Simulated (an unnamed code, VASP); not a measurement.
# Cs2V4O9 (P4_2/m): VASP beside the unnamed code, part 2 of 2

One calculation is typed for both programs; each brings its own data sets. How far apart do they land? The structure shown is the end of the unnamed-code relaxation below.

VASP 6.6.1 and the unnamed code.

So far: The structure; the unnamed code: relaxation, PBE.

In doubt: warnings of the run leave room for a lower electronic state (step 2), so energies may not be the lowest and differences between runs may mislead.

### Step 3. VASP: single point, PBE

Level of this step: PBE, spin-polarised from a ferromagnetic start; plane waves and PAW (Cs_sv, V_sv, O) (VASP).

The same cell, functional, mesh and smearing now go to VASP, with its own data sets.

Lines of VASP's logs that name or quote its potential files are left out.

The input, INCAR:

```
SYSTEM = Cs2V4O9
PREC = Accurate
ENCUT = 600
EDIFF = 1E-06
NELM = 200
ISMEAR = -1
SIGMA = 0.05
LREAL = .FALSE.
ALGO = Normal
GGA = PE
NBANDS = 148
ISPIN = 2
MAGMOM = -0 -0 -0 -0 0.68 0.68 0.68 0.68 0.68 0.68 0.68 0.68 -0.05 -0.05 -0.05 0 0 -0.05 0 -0.05 0 -0.05 0 0 0 0 -0.05 0 -0.05 0
LASPH = .TRUE.
LMAXMIX = 4
LORBIT = 11
LWAVE = .FALSE.
LCHARG = .FALSE.
ISIF = 2
GGA_COMPAT = .FALSE.
KPAR = 4
```

The input, POSCAR:

```
Cs2V4O9
1.0
    5.7857840738      0.0000000000      0.0000000000
    0.0000000000      5.7857840738      0.0000000000
    0.0000000000      0.0000000000     15.5104223084
Cs V O
4 8 18
Direct
    0.7339009625      0.7491307346      0.5000000000
    0.7491307346      0.2660990375      0.0000000000
    0.2660990375      0.2508692654      0.5000000000
    0.2508692654      0.7339009625      0.0000000000
    0.2885269054      0.1462773292      0.7969142077
    0.1462773292      0.7114730946      0.7030857923
    0.7114730946      0.8537226708      0.7969142077
    0.2885269054      0.1462773292      0.2030857923
    0.1462773292      0.7114730946      0.2969142077
    0.8537226708      0.2885269054      0.2969142077
    0.8537226708      0.2885269054      0.7030857923
    0.7114730946      0.8537226708      0.2030857923
    0.7627335180      0.7821072531      0.8975368287
    0.7821072531      0.2372664820      0.6024631713
    0.2178927469      0.7627335180      0.6024631713
    0.1796212958      0.3808806029      0.2823256394
    0.6191193971      0.1796212958      0.2176743606
    0.7821072531      0.2372664820      0.3975368287
    0.8203787042      0.6191193971      0.7176743606
    0.2372664820      0.2178927469      0.8975368287
    0.3808806029      0.8203787042      0.2176743606
    0.2372664820      0.2178927469      0.1024631713
    0.3808806029      0.8203787042      0.7823256394
    0.1796212958      0.3808806029      0.7176743606
    0.0000000000      0.0000000000      0.7500000000
    0.6191193971      0.1796212958      0.7823256394
    0.7627335180      0.7821072531      0.1024631713
    0.8203787042      0.6191193971      0.2823256394
    0.2178927469      0.7627335180      0.3975368287
    0.0000000000      0.0000000000      0.2500000000
```

The input, KPOINTS:

```
Automatic mesh
0
Gamma
7 7 3
0 0 0
```

PAW data sets: Cs_sv, V_sv and O (PBE family, release 64).

Run with:

```bash
$ mpirun -np 4 vasp_std
```

Numbers of over 12 decimals in the logs are rounded to 6 here.

What it wrote:

```text
[banner, memory and clock lines left out]
running    4 mpi-ranks, on    1 nodes
 distrk:  each k-point on    1 cores,    4 groups
 distr:  one band on    1 cores,    1 groups

 POSCAR found type information on POSCAR CsV O
 POSCAR found :  3 types and      30 ions
|                                                                             |
|               ----> ADVICE to this user running VASP <----                  |
|                                                                             |
|     You have a (more or less) 'large supercell' and for larger cells it     |
|     might be more efficient to use real-space projection operators.         |
|     Therefore, try LREAL= Auto in the INCAR file.                           |
|     Mind: For very accurate calculation, you might also keep the            |
|     reciprocal projection scheme (i.e. LREAL=.FALSE.).                      |
|                                                                             |

 LDA part: xc-table for (Slater+PW92), standard interpolation
 POSCAR, INCAR and KPOINTS ok, starting setup
 FFT: planning ... GRIDC
 FFT: planning ... GRID_SOFT
 FFT: planning ... GRID
 WAVECAR not read
 entering main loop
       N       E                     dE             d eps       ncg     rms          rms(c)
DAV:   1     0.341271768020E+04    0.34127E+04   -0.14582E+05 16672   0.183E+03
DAV:   2     0.192850315889E+03   -0.32199E+04   -0.30981E+04 16808   0.493E+02
DAV:   3    -0.281920653712E+03   -0.47477E+03   -0.47064E+03 17544   0.181E+02
DAV:   4    -0.300542384777E+03   -0.18622E+02   -0.18294E+02 18304   0.366E+01
DAV:   5    -0.301138814264E+03   -0.59643E+00   -0.57677E+00 18928   0.600E+00    0.108E+02
DAV:   6    -0.264879328901E+03    0.36259E+02   -0.71294E+02 21076   0.928E+01    0.650E+01
DAV:   7    -0.257473707486E+03    0.74056E+01   -0.58679E+02 20104   0.106E+02    0.560E+01
DAV:   8    -0.243574846024E+03    0.13899E+02   -0.52826E+01 18576   0.252E+01    0.279E+01
DAV:   9    -0.235188721324E+03    0.83861E+01   -0.23688E+01 20880   0.172E+01    0.615E+00
DAV:  10    -0.235221287904E+03   -0.32567E-01   -0.46715E+00 19808   0.630E+00    0.385E+00
DAV:  11    -0.235132177724E+03    0.89110E-01   -0.34690E-01 20648   0.189E+00    0.260E+00
DAV:  12    -0.235114074726E+03    0.18103E-01   -0.32896E-01 18224   0.182E+00    0.138E+00
DAV:  13    -0.235123955045E+03   -0.98803E-02   -0.70760E-02 20080   0.740E-01    0.454E-01
DAV:  14    -0.235125989763E+03   -0.20347E-02   -0.11860E-02 19704   0.357E-01    0.346E-01
DAV:  15    -0.235126303415E+03   -0.31365E-03   -0.27736E-03 19080   0.231E-01    0.177E-01
DAV:  16    -0.235127128150E+03   -0.82473E-03   -0.22219E-03 19472   0.134E-01    0.104E-01
DAV:  17    -0.235127270590E+03   -0.14244E-03   -0.35718E-04 20744   0.615E-02    0.580E-02
DAV:  18    -0.235127437579E+03   -0.16699E-03   -0.35179E-04 18640   0.500E-02    0.405E-02
DAV:  19    -0.235127439707E+03   -0.21282E-05   -0.67067E-05 19376   0.262E-02    0.238E-02
DAV:  20    -0.235127451218E+03   -0.11511E-04   -0.10273E-04 19464   0.271E-02    0.159E-02
DAV:  21    -0.235127448060E+03    0.31582E-05   -0.18633E-05 18240   0.131E-02    0.720E-03
DAV:  22    -0.235127448559E+03   -0.49881E-06   -0.89441E-06 16088   0.764E-03
   1 F= -.23512745E+03 E0= -.23512729E+03  d E =-.316381E-03  mag=     7.9996
```

Hardware: 4 MPI ranks of AMD EPYC 9R45 (Zen 5), shared host.

OUTCAR, selected parts (step 3):

```text
ion  position               nearest neighbor table
   1  0.734  0.749  0.500-
   2  0.749  0.266  0.000-
   3  0.266  0.251  0.500-
   4  0.251  0.734  0.000-
   5  0.289  0.146  0.797-  20 1.64  26 1.94  24 1.94  23 1.97  25 2.01
   6  0.146  0.711  0.703-  15 1.64  24 1.94  23 1.94  19 1.97  25 2.01
   7  0.711  0.854  0.797-  13 1.64  23 1.94  19 1.94  26 1.97  25 2.01
   8  0.289  0.146  0.203-  22 1.64  17 1.94  16 1.94  21 1.97  30 2.01
   9  0.146  0.711  0.297-  29 1.64  16 1.94  21 1.94  28 1.97  30 2.01
  10  0.854  0.289  0.297-  18 1.64  28 1.94  17 1.94  16 1.97  30 2.01
  11  0.854  0.289  0.703-  14 1.64  19 1.94  26 1.94  24 1.97  25 2.01
  12  0.711  0.854  0.203-  27 1.64  21 1.94  28 1.94  17 1.97  30 2.01
  13  0.763  0.782  0.898-   7 1.64
  14  0.782  0.237  0.602-  11 1.64
  15  0.218  0.763  0.602-   6 1.64
  16  0.180  0.381  0.282-   9 1.94   8 1.94  10 1.97
  17  0.619  0.180  0.218-   8 1.94  10 1.94  12 1.97
  18  0.782  0.237  0.398-  10 1.64
  19  0.820  0.619  0.718-  11 1.94   7 1.94   6 1.97
  20  0.237  0.218  0.898-   5 1.64
  21  0.381  0.820  0.218-  12 1.94   9 1.94   8 1.97
  22  0.237  0.218  0.102-   8 1.64
  23  0.381  0.820  0.782-   7 1.94   6 1.94   5 1.97
  24  0.180  0.381  0.718-   6 1.94   5 1.94  11 1.97
  25  0.000  0.000  0.750-   5 2.01   6 2.01   7 2.01  11 2.01
  26  0.619  0.180  0.782-   5 1.94  11 1.94   7 1.97
  27  0.763  0.782  0.102-  12 1.64
  28  0.820  0.619  0.282-  10 1.94  12 1.94   9 1.97
  29  0.218  0.763  0.398-   9 1.64
  30  0.000  0.000  0.250-   8 2.01   9 2.01  10 2.01  12 2.01

  LATTYP: Found a simple tetragonal cell.
 ALAT       =     5.7857840738
 C/A-ratio  =     2.6807813964

 Subroutine GETGRP returns: Found  8 space group operations
 (whereof  4 operations were pure point group operations)

The static configuration has the point symmetry C_2h.
 The point group associated with its full space group is C_4h.

 Found     26 irreducible k-points:

   k-points           NKPTS =     26   k-points in BZ     NKDIM =     26   number of bands    NBANDS=    148

   dimension x,y,z NGX =    48 NGY =   48 NGZ =  126
   dimension x,y,z NGXF=    96 NGYF=   96 NGZF=  252

   ENCUT  =  600.0 eV  44.10 Ry    6.64 a.u.  11.56 11.56 30.98*2*pi/ulx,y,z

   NELECT =     248.0000    total number of electrons

 k-points in reciprocal lattice and weights: Automatic mesh
   0.00000000  0.00000000  0.00000000       0.007
   0.14285714  0.00000000  0.00000000       0.027
   0.28571429  0.00000000  0.00000000       0.027
   0.42857143  0.00000000  0.00000000       0.027
   0.14285714  0.14285714  0.00000000       0.027
   0.28571429  0.14285714  0.00000000       0.027
  -0.28571429  0.14285714  0.00000000       0.027
   0.42857143  0.14285714  0.00000000       0.027
  -0.42857143  0.14285714  0.00000000       0.027
[...]
-0.42857143  0.28571429 -0.33333333       0.054
   0.42857143  0.42857143  0.33333333       0.054

 average (electrostatic) potential at core
       1 -48.2105       2 -48.2105       3 -48.2105       4 -48.2105       5 -78.2081
       6 -78.2081       7 -78.2081       8 -78.2081       9 -78.2081      10 -78.2081
      11 -78.2081      12 -78.2081      13 -72.7488      14 -72.7488      15 -72.7488
      16 -72.8436      17 -72.8436      18 -72.7488      19 -72.8436      20 -72.7488
      21 -72.8436      22 -72.7488      23 -72.8436      24 -72.8436      25 -73.2509
      26 -72.8436      27 -72.7488      28 -72.8436      29 -72.7488      30 -73.2509

 E-fermi :   3.9253

 spin component 1
 k-point     1 :       0.0000    0.0000    0.0000
  band No.  band energies     occupation
    ...
    124       3.0782      1.00000
    125       3.4203      0.99996
    126       3.4204      0.99996
    127       3.4286      0.99995
    128       3.4287      0.99995
    129       4.2784      0.00086
    130       4.3308      0.00030
    131       4.4123      0.00006
    132       4.4246      0.00005
    133       4.8788      0.00000
    ...

 k-point     2 :       0.1429    0.0000    0.0000
  band No.  band energies     occupation
    ...
    124       3.0598      1.00000
    125       3.3737      0.99998
    126       3.3817      0.99998
    127       3.4435      0.99993
    128       3.4511      0.99992
[...]
132       4.4383      0.00004
    133       4.7095      0.00000
    ...

 k-point     6 :       0.2857    0.1429    0.0000
  band No.  band energies     occupation
    ...
    124       3.0352      1.00000
    125       3.2768      1.00000
    126       3.2878      1.00000
    127       3.4662      0.99990
    128       3.4753      0.99988
    129       4.3966      0.00008
    130       4.4273      0.00004
    131       4.4292      0.00004
    132       4.4634      0.00002
    133       4.6161      0.00000
    ...

 spin component 2
 k-point     1 :       0.0000    0.0000    0.0000
  band No.  band energies     occupation
    ...
    116       0.0410      1.00000
    117       0.2561      1.00000
    118       0.2561      1.00000
    119       0.2598      1.00000
    120       0.2598      1.00000
    121       4.5165      0.00001
    122       4.5235      0.00001
    123       4.7059      0.00000
    124       4.7102      0.00000
    125       4.8217      0.00000
    ...

 k-point     2 :       0.1429    0.0000    0.0000
  band No.  band energies     occupation
    ...
    116       0.0060      1.00000
    117       0.2548      1.00000
    118       0.2570      1.00000
    119       0.2830      1.00000
    120       0.3060      1.00000
    121       4.5146      0.00001
    122       4.5248      0.00001
    123       4.6970      0.00000
    124       4.7096      0.00000
    125       4.7888      0.00000
    ...

 k-point     3 :       0.2857    0.0000    0.0000
  band No.  band energies     occupation
    ...
    116       0.0028      1.00000
    117       0.2627      1.00000
    118       0.2681      1.00000
    119       0.3380      1.00000
    120       0.3777      1.00000
    121       4.4987      0.00001
    122       4.5125      0.00001
    123       4.6547      0.00000
    124       4.7076      0.00000
    125       4.7545      0.00000
    ...

  Total        0.8863907      0.8863907      3.2447885      0.0000048      0.0000000      0.0000000
  in kB        2.7351912      2.7351912     10.0126473      0.0000147      0.0000000      0.0000000
  external PRESSURE =       5.1610099 kB  Pullay stress =       0.0000000 kB

  energy-cutoff  :      600.00
  volume of cell :      519.22
      direct lattice vectors                 reciprocal lattice vectors
     5.785784074  0.000000000  0.000000000     0.172837421  0.000000000  0.000000000
     0.000000000  5.785784074  0.000000000     0.000000000  0.172837421  0.000000000
     0.000000000  0.000000000 15.510422308     0.000000000  0.000000000  0.064472777

 POSITION                                       TOTAL-FORCE (eV/Angst)
 -----------------------------------------------------------------------------------
      4.24619      4.33431      7.75521        -0.006562      0.002900      0.000000
      4.33431      1.53959      0.00000         0.002900      0.006562      0.000000
      1.53959      1.45148      7.75521         0.006562     -0.002900      0.000000
      1.45148      4.24619      0.00000        -0.002900     -0.006562      0.000000
      1.66935      0.84633     12.36048         0.035235     -0.052028     -0.229903
      0.84633      4.11643     10.90516        -0.052028     -0.035235      0.229903
      4.11643      4.93946     12.36048        -0.035235      0.052028     -0.229903
      1.66935      0.84633      3.14995         0.035235     -0.052028      0.229903
      0.84633      4.11643      4.60526        -0.052028     -0.035235     -0.229903
      4.93946      1.66935      4.60526         0.052028      0.035235     -0.229903
      4.93946      1.66935     10.90516         0.052028      0.035235      0.229903
      4.11643      4.93946      3.14995        -0.035235      0.052028      0.229903
      4.41301      4.52510     13.92118         0.053371     -0.075964      0.272039
      4.52510      1.37277      9.34446        -0.075964     -0.053371     -0.272039
      1.26068      4.41301      9.34446         0.075964      0.053371     -0.272039
      1.03925      2.20369      4.37899         0.030940      0.007199      0.019122
      3.58209      1.03925      3.37622        -0.007199      0.030940     -0.019122
      4.52510      1.37277      6.16596        -0.075964     -0.053371      0.272039
      4.74653      3.58209     11.13143        -0.030940     -0.007199     -0.019122
      1.37277      1.26068     13.92118        -0.053371      0.075964      0.272039
      2.20369      4.74653      3.37622         0.007199     -0.030940     -0.019122
      1.37277      1.26068      1.58925        -0.053371      0.075964     -0.272039
      2.20369      4.74653     12.13420         0.007199     -0.030940      0.019122
      1.03925      2.20369     11.13143         0.030940      0.007199     -0.019122
      0.00000      0.00000     11.63282        -0.000000     -0.000000      0.000000
      3.58209      1.03925     12.13420        -0.007199      0.030940      0.019122
      4.41301      4.52510      1.58925         0.053371     -0.075964     -0.272039
      4.74653      3.58209      4.37899        -0.030940     -0.007199      0.019122
      1.26068      4.41301      6.16596         0.075964      0.053371      0.272039
      0.00000      0.00000      3.87761         0.000000     -0.000000      0.000000
 -----------------------------------------------------------------------------------
    total drift:                               -0.000000      0.000000      0.000000

  FREE ENERGIE OF THE ION-ELECTRON SYSTEM (eV)
  ---------------------------------------------------
  free  energy   TOTEN  =      -235.1274485586 eV

  energy  without entropy=     -235.1271321778  energy(sigma->0) =     -235.12729037

 total charge
# of ion       s       p       d       tot
------------------------------------------
    1        1.831   4.716   0.023   6.570
    2        1.831   4.716   0.023   6.570
    3        1.831   4.716   0.023   6.570
    4        1.831   4.716   0.023   6.570
    5        2.305   6.320   3.169  11.794
    6        2.305   6.320   3.169  11.794
    7        2.305   6.320   3.169  11.794
    8        2.305   6.320   3.169  11.794
    9        2.305   6.320   3.169  11.794
   10        2.305   6.320   3.169  11.794
   11        2.305   6.320   3.169  11.794
   12        2.305   6.320   3.169  11.794
   13        1.590   3.396   0.000   4.985
   14        1.590   3.396   0.000   4.985
   15        1.590   3.396   0.000   4.985
   16        1.559   3.483   0.000   5.042
   17        1.559   3.483   0.000   5.042
   18        1.590   3.396   0.000   4.985
   19        1.559   3.483   0.000   5.042
   20        1.590   3.396   0.000   4.985
   21        1.559   3.483   0.000   5.042
   22        1.590   3.396   0.000   4.985
   23        1.559   3.483   0.000   5.042
   24        1.559   3.483   0.000   5.042
   25        1.556   3.521   0.000   5.077
   26        1.559   3.483   0.000   5.042
   27        1.590   3.396   0.000   4.985
   28        1.559   3.483   0.000   5.042
   29        1.590   3.396   0.000   4.985
   30        1.556   3.521   0.000   5.077
--------------------------------------------------
tot         54.068 131.497  25.442 211.006

 magnetization (x)
# of ion       s       p       d       tot
------------------------------------------
    1       -0.000  -0.001   0.000  -0.001
    2       -0.000  -0.001   0.000  -0.001
    3       -0.000  -0.001   0.000  -0.001
    4       -0.000  -0.001   0.000  -0.001
    5        0.014   0.008   0.973   0.995
    6        0.014   0.008   0.973   0.995
    7        0.014   0.008   0.973   0.995
    8        0.014   0.008   0.973   0.995
    9        0.014   0.008   0.973   0.995
   10        0.014   0.008   0.973   0.995
   11        0.014   0.008   0.973   0.995
   12        0.014   0.008   0.973   0.995
   13       -0.001  -0.052   0.000  -0.053
   14       -0.001  -0.052   0.000  -0.053
   15       -0.001  -0.052   0.000  -0.053
   16       -0.001  -0.005   0.000  -0.006
   17       -0.001  -0.005   0.000  -0.006
   18       -0.001  -0.052   0.000  -0.053
   19       -0.001  -0.005   0.000  -0.006
   20       -0.001  -0.052   0.000  -0.053
   21       -0.001  -0.005   0.000  -0.006
   22       -0.001  -0.052   0.000  -0.053
   23       -0.001  -0.005   0.000  -0.006
   24       -0.001  -0.005   0.000  -0.006
   25       -0.001  -0.005   0.000  -0.006
   26       -0.001  -0.005   0.000  -0.006
   27       -0.001  -0.052   0.000  -0.053
   28       -0.001  -0.005   0.000  -0.006
   29       -0.001  -0.052   0.000  -0.053
   30       -0.001  -0.005   0.000  -0.006
--------------------------------------------------
tot          0.089  -0.401   7.788   7.475

[... 3 further parts left out ...]
```

The magnetic state follows from one typed start and may not be the lowest.

### Step 4. Comparison

Known differences besides the potentials themselves: VASP starts from the moments at which the unnamed code ended; the cutoff is 420 eV in the unnamed code and 600 eV in VASP; site moments are counted in spheres of each program's own size. Total energies have different zeros and are not compared.

Both answers:

```csv
quantity,unnamed code,VASP,difference
pressure (GPa),0.01,0.52,-0.50
total moment (μB),8.00,8.00,0.00
moment on V8 (μB),0.68,0.99,-0.32
moment on V7 (μB),0.68,0.99,-0.32
moment on V6 (μB),0.68,0.99,-0.32
moment on V5 (μB),0.68,0.99,-0.32
moment on V12 (μB),0.68,0.99,-0.32
moment on V11 (μB),0.68,0.99,-0.32
moment on V10 (μB),0.68,0.99,-0.32
moment on V9 (μB),0.68,0.99,-0.32
```

Forces on 7 of the 30 atoms, those with the largest forces and the largest differences (eV/Å; atoms numbered as in POSCAR):

```csv
atom,"unnamed code x, y, z","VASP x, y, z"
O13,"0.001, -0.001, 0.000","0.053, -0.076, 0.272"
O14,"-0.001, -0.001, 0.000","-0.076, -0.053, -0.272"
O15,"0.001, 0.001, 0.000","0.076, 0.053, -0.272"
O20,"-0.001, 0.001, 0.000","-0.053, 0.076, 0.272"
O22,"-0.001, 0.001, 0.000","-0.053, 0.076, -0.272"
O27,"0.001, -0.001, 0.000","0.053, -0.076, -0.272"
O29,"0.001, 0.001, 0.000","0.076, 0.053, 0.272"
```

The forces differ by 111 meV/Å r.m.s., where the r.m.s. force is 0.002 eV/Å in the unnamed code and 0.112 eV/Å in VASP: the atoms lie near their places of rest in the unnamed code, so a percentage would say little (all taken over all components).

### Step 5. Summary of results

```
r.m.s. force difference (single point, PBE) : 111 meV/Å
difference in pressure (single point, PBE)  : -0.50 GPa
```

The r.m.s. force difference is 111 meV/Å (single point, PBE), beyond the 12 meV/Å picked in this series as the mark of a large difference. What causes the difference of the single point, PBE pair stays open here. Such differences can come from data sets, numerical settings and the points named under the comparisons, not from the functional's error against experiment.

[Lines on the potential files, build, host, timing and source positions are cut from VASP's logs without a mark.]

[Logs are printed without paths, hosts, clocks, repeated set-up lines and the standing remarks that a program may print on its own settings, such as how far it seeks lower states.]

[Hosts, paths, dates, database ids (printed as entryN), source tags and the programs' standing remarks are cut or masked in the printed files.]

[VASP runs that did not converge can be left out without a line of their own.]
